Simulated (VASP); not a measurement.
# KNaCl2 (R-3m) in VASP: further runs

The runs below take KNaCl2 through single point, with PBEsol.

Program: VASP 6.6.1. These are calculated values, not measurements. Logs are shortened: lines on timing, memory, paths and dates and some standing lists are left out, and cuts for length are marked.

### 1 The cell of the first run

It takes space group R-3m (No. 166, trigonal). Conventional cell: a = 4.266 Å, b = 4.266 Å, c = 19.783 Å, α = 90.00°, β = 90.00°, γ = 120.00°. Within 4.2 Å of K (site symmetry -3m) lie 6 Cl at 3.21 Å and 6 Na at 4.12 Å. Within 3.6 Å of Na (site symmetry -3m) lie 6 Cl at 2.76 Å. Within 3.6 Å of Cl (site symmetry 3m) lie 3 Na at 2.76 Å and 3 K at 3.21 Å and 3 Cl at 3.49 Å.

### 2 Single point, PBEsol (c/a of the conventional cell at fixed volume 4.6369)

INCAR reads:

```
PREC = Accurate
ENCUT = 520
EDIFF = 1E-6
ISMEAR = -1
SIGMA = 0.35
LREAL = False
LASPH = True
NELM = 100
ALGO = Normal
ISIF = 2
LWAVE = False
LCHARG = True
GGA = PS
LELF = True
LVHAR = True
NBANDS = 23
```

KPOINTS reads:

```
Automatic mesh
0
Gamma
  6 6 6
```

POSCAR reads:

```
KNaCl2
1.0
    2.1332431617      1.2316285137      6.5944234777
   -2.1332431617      1.2316285137      6.5944234777
    0.0000000000     -2.4632570273      6.5944234777
K Na Cl
1 1 2
Direct
    0.5000000000      0.5000000000      0.5000000000
    0.0000000000      0.0000000000      0.0000000000
    0.7292036696      0.7292036696      0.7292036696
    0.2707963304      0.2707963304      0.2707963304
```

Potentials or basis: VASP PAW PBE potentials, release 64 (K_sv, Na_pv, Cl).

Started as:

```sh
> cat potpaw_PBE.64/K_sv/POTCAR potpaw_PBE.64/Na_pv/POTCAR potpaw_PBE.64/Cl/POTCAR > POTCAR
> mpirun -np 1 vasp_std > vasp.out
```

OUTCAR:

```text
PREC = Accurate
   ENCUT = 520
   EDIFF = 1E-6
   ISMEAR = -1
   LREAL = False
   LASPH = True
   NELM = 100
   ISIF = 2
   GGA = PS

 ion  position               nearest neighbor table
   1  0.500  0.500  0.500-   4 3.21   4 3.21   3 3.21   3 3.21   4 3.21   3 3.21
   2  0.000  0.000  0.000-
   3  0.729  0.729  0.729-   1 3.21   1 3.21   1 3.21
   4  0.271  0.271  0.271-   1 3.21   1 3.21   1 3.21

  LATTYP: Found a trigonal (rhomboedric) cell.
 ALAT       =     7.0394641974
 COS(alpha) =     0.8163328398

  Lattice vectors:

 A1 = (   2.1332431617,   1.2316285137,   6.5944234777)
 A2 = (  -2.1332431617,   1.2316285137,   6.5944234777)
 A3 = (   0.0000000000,  -2.4632570273,   6.5944234777)

Analysis of symmetry for initial positions (statically):
=====================================================================
 Subroutine PRICEL returns:
 Original cell was already a primitive cell.

 Routine SETGRP: Setting up the symmetry group for a
 trigonal (rhombohedral) supercell.

 Subroutine GETGRP returns: Found 12 space group operations
 (whereof 12 operations were pure point group operations)
 out of a pool of 12 trial point group operations.

The static configuration has the point symmetry D_3d.

Analysis of symmetry for dynamics (positions and initial velocities):
=====================================================================
 Subroutine PRICEL returns:
 Original cell was already a primitive cell.

 Routine SETGRP: Setting up the symmetry group for a
 trigonal (rhombohedral) supercell.

 Subroutine GETGRP returns: Found 12 space group operations
 (whereof 12 operations were pure point group operations)
 out of a pool of 12 trial point group operations.

The dynamic configuration has the point symmetry D_3d.

 Subroutine INISYM returns: Found 12 space group operations
 (whereof 12 operations are pure point group operations),
 and found     1 'primitive' translations

----------------------------------------------------------------------------------------

                                     Primitive cell

  volume of cell :     103.9557

  direct lattice vectors                    reciprocal lattice vectors
     2.133243162  1.231628514  6.594423478     0.234384907  0.135322189  0.050547760
    -2.133243162  1.231628514  6.594423478    -0.234384907  0.135322189  0.050547760
     0.000000000 -2.463257027  6.594423478     0.000000000 -0.270644378  0.050547760

[... 86 lines left out ...]
   NELM   =    100;   NELMIN=  2; NELMDL= -5     # of ELM steps
   EDIFF  = 0.1E-05   stopping-criterion for ELM
   LREAL  =      F    real-space projection
   EDIFFG = 0.1E-04   stopping-criterion for IOM
   NSW    =      0    number of steps for IOM
   IBRION =     -1    ionic relax: 0-MD 1-quasi-New 2-CG
   NFREE  =      0    steps in history (QN), initial steepest desc. (CG)
   ISIF   =      2    stress and relaxation
   ISYM   =      2    0-nonsym 1-usesym 2-fastsym
   POTIM  = 0.5000    time-step for ionic-motion
   TEBEG  =    0.0;   TEEND  =   0.0 temperature during run
   PSTRESS=    0.0 pullay stress
   NELECT =      30.0000    total number of electrons
   NUPDOWN=      -1.0000    fix difference up-down
   EMIN   =  10.00;   EMAX   =-10.00  energy-range for DOS
   EFERMI =   0.00;   METHOD = LEGACY
   ISMEAR =    -1;   SIGMA  =   0.35  broadening in eV -4-tet -1-fermi 0-gaus
   EFERMI_NEDOS =   21; number of points for ismear=-14 and -15
   IALGO  =     38    algorithm
   IMIX   =      4    mixing-type and parameters
     AMIX     =   0.40;   BMIX     =  1.00
     AMIX_MAG =   1.60;   BMIX_MAG =  1.00
  volume/ion in A,a.u.               =      25.99       175.38
  Fermi-wavevector in a.u.,A,eV,Ry     =   1.081847  2.044394 15.924163  1.170393
  Thomas-Fermi vector in A             =   2.217874
   LORBIT       =      0    0 simple, 1 ext, 2 COOP (PROOUT), +10 PAW based schemes
   GGA     = PS    functional components
   LHFCALC =     F    Hartree Fock is set to
   AEXX    =    0.0000 exact exchange contribution
   IVDW    =     0    specifies the selected vdW correction
   LEPSILON=     F    determine dielectric tensor
   LRPA    =     F    only Hartree local field effects (RPA)
 non-spin polarized calculation
  energy-cutoff  :      520.00
  volume of cell :      103.96
 maximum number of plane-waves:      2824
 NGX is ok and might be reduce to    54
   NGX = 27   NGY = 27   NGZ = 27

 number of electron      30.0000004 magnetization

 Free energy of the ion-electron system (eV)
  ---------------------------------------------------
  ext. energy  EPLUGINS =         0.00000000
  ---------------------------------------------------
  free energy    TOTEN  =       -13.75733950 eV

  energy without entropy =      -13.75356300  energy(sigma->0) =      -13.75545125

 E-fermi :   2.0122     XC(G=0):  -8.1103

 val. band max:       -0.9513347733   @ k =   0.0000   0.0000   0.0000
 cond. band min:       3.6185990883   @ k =   0.0000   0.0000   0.0000
 fundamental gap:      4.5699338617
 Fermi energy:         2.0122385650

 k-point     1 :       0.0000    0.0000    0.0000
  band No.  band energies     occupation
      1     -28.6598      2.00000
      2     -21.5898      2.00000
      3     -21.5354      2.00000
      4     -21.5354      2.00000
      5     -13.6127      2.00000
      6     -13.3259      2.00000
[... 613 lines left out ...]
     22       9.4077      0.00000
     23       9.5449      0.00000

 [... further k-points ...]

------------------------ aborting loop because EDIFF is reached ----------------------------------------

  FORCE on cell =-STRESS in cart. coord.  units (eV):
  Direction    XX          YY          ZZ          XY          YZ          ZX
  --------------------------------------------------------------------------------------
  -------------------------------------------------------------------------------------
  Total        0.1386555      0.1386555      0.2464698     -0.0000000      0.0000000      0.0000000
  in kB        2.1369749      2.1369749      3.7986216     -0.0000000      0.0000000      0.0000000
  external PRESSURE =       2.6908571 kB  Pullay stress =       0.0000000 kB

 VOLUME and BASIS-vectors are now :
 -----------------------------------------------------------------------------
  energy-cutoff  :      520.00
  volume of cell :      103.96
      direct lattice vectors                 reciprocal lattice vectors
     2.133243162  1.231628514  6.594423478     0.234384907  0.135322189  0.050547760
    -2.133243162  1.231628514  6.594423478    -0.234384907  0.135322189  0.050547760
     0.000000000 -2.463257027  6.594423478     0.000000000 -0.270644378  0.050547760

 POSITION                                       TOTAL-FORCE (eV/Angst)
 -----------------------------------------------------------------------------------
      0.00000      0.00000      9.89164         0.000000      0.000000      0.000000
      0.00000      0.00000      0.00000         0.000000      0.000000      0.000000
      0.00000      0.00000     14.42603         0.000000      0.000000      0.809009
      0.00000      0.00000      5.35724         0.000000     -0.000000     -0.809009
 -----------------------------------------------------------------------------------
    total drift:                               -0.000000     -0.000000     -0.000000

  FREE ENERGIE OF THE ION-ELECTRON SYSTEM (eV)
  ---------------------------------------------------
  free  energy   TOTEN  =       -13.7573394974 eV

  energy  without entropy=      -13.7535629964  energy(sigma->0) =      -13.75545125
```

OSZICAR:

```text
N       E                     dE             d eps       ncg     rms          rms(c)
DAV:   1     0.259037861262E+03    0.25904E+03   -0.13890E+04  1488   0.123E+03
DAV:   2     0.116502213846E+02   -0.24739E+03   -0.23068E+03  1562   0.338E+02
DAV:   3    -0.132650427225E+02   -0.24915E+02   -0.24703E+02  2199   0.102E+02
DAV:   4    -0.142307474117E+02   -0.96570E+00   -0.96355E+00  2315   0.175E+01
DAV:   5    -0.142494744777E+02   -0.18727E-01   -0.18725E-01  2047   0.192E+00    0.361E+00
DAV:   6    -0.137934432949E+02    0.45603E+00   -0.78768E-01  1916   0.440E+00    0.288E+00
DAV:   7    -0.137460751212E+02    0.47368E-01   -0.20649E-01  2182   0.222E+00    0.184E+00
DAV:   8    -0.137561513399E+02   -0.10076E-01   -0.36823E-02  2007   0.122E+00    0.351E-01
DAV:   9    -0.137562590532E+02   -0.10771E-03   -0.38089E-03  2238   0.331E-01    0.151E-01
DAV:  10    -0.137571157454E+02   -0.85669E-03   -0.64277E-04  1685   0.141E-01    0.358E-02
DAV:  11    -0.137573205798E+02   -0.20483E-03   -0.22892E-04  1960   0.798E-02    0.148E-02
DAV:  12    -0.137573367765E+02   -0.16197E-04   -0.27526E-05  1997   0.289E-02    0.629E-03
DAV:  13    -0.137573396126E+02   -0.28361E-05   -0.44667E-06  1662   0.115E-02    0.328E-03
DAV:  14    -0.137573394974E+02    0.11523E-06   -0.47084E-07  1755   0.412E-03
   1 F= -.13757339E+02 E0= -.13755451E+02  d E =-.377650E-02
```

It took 4.7 min on 1 thread of AMD EPYC 7R43 (Zen 3), shared host; peak memory 0.38 GiB.

What came out:

| Quantity | Value |
| --- | --- |
| Free energy | -13.7573 eV |
| Pressure | 0.3 GPa |
| Largest force | 0.809 eV/Å |
| Band gap on the k mesh | 4.57 eV, direct |

Forces in eV/Å, atoms in the order of the input:
```
K    0.000  0.000  0.000
Na   0.000  0.000  0.000
Cl   0.000  0.000  0.809
Cl   0.000  0.000 -0.809
```

Stress tensor (GPa, compression positive):
```
0.21 0.00 0.00
0.00 0.21 0.00
0.00 0.00 0.38
```

Levels at points of the mesh, in eV from the valence-band top:
```csv
k point,band 12,band 13,band 14,band 15,band 16,band 17,band 18,band 19
"(0.00, 0.00, 0.00)",-0.69,-0.16,-0.16,0.00,4.57,7.05,7.65,8.41
"(0.50, 0.00, 0.00)",-0.95,-0.59,-0.33,-0.28,6.64,7.54,7.89,8.66
"(0.50, 0.50, 0.00)",-0.90,-0.34,-0.30,-0.29,6.26,6.97,7.55,9.34
"(0.50, 0.50, 0.50)",-0.61,-0.60,-0.26,-0.26,5.85,6.31,6.95,8.71
```

Caveat: the PAW data sets were made with another functional, which shifts forces and pressure a little. A k mesh can miss the band edges.

(Part 1 of 3 ends here.)
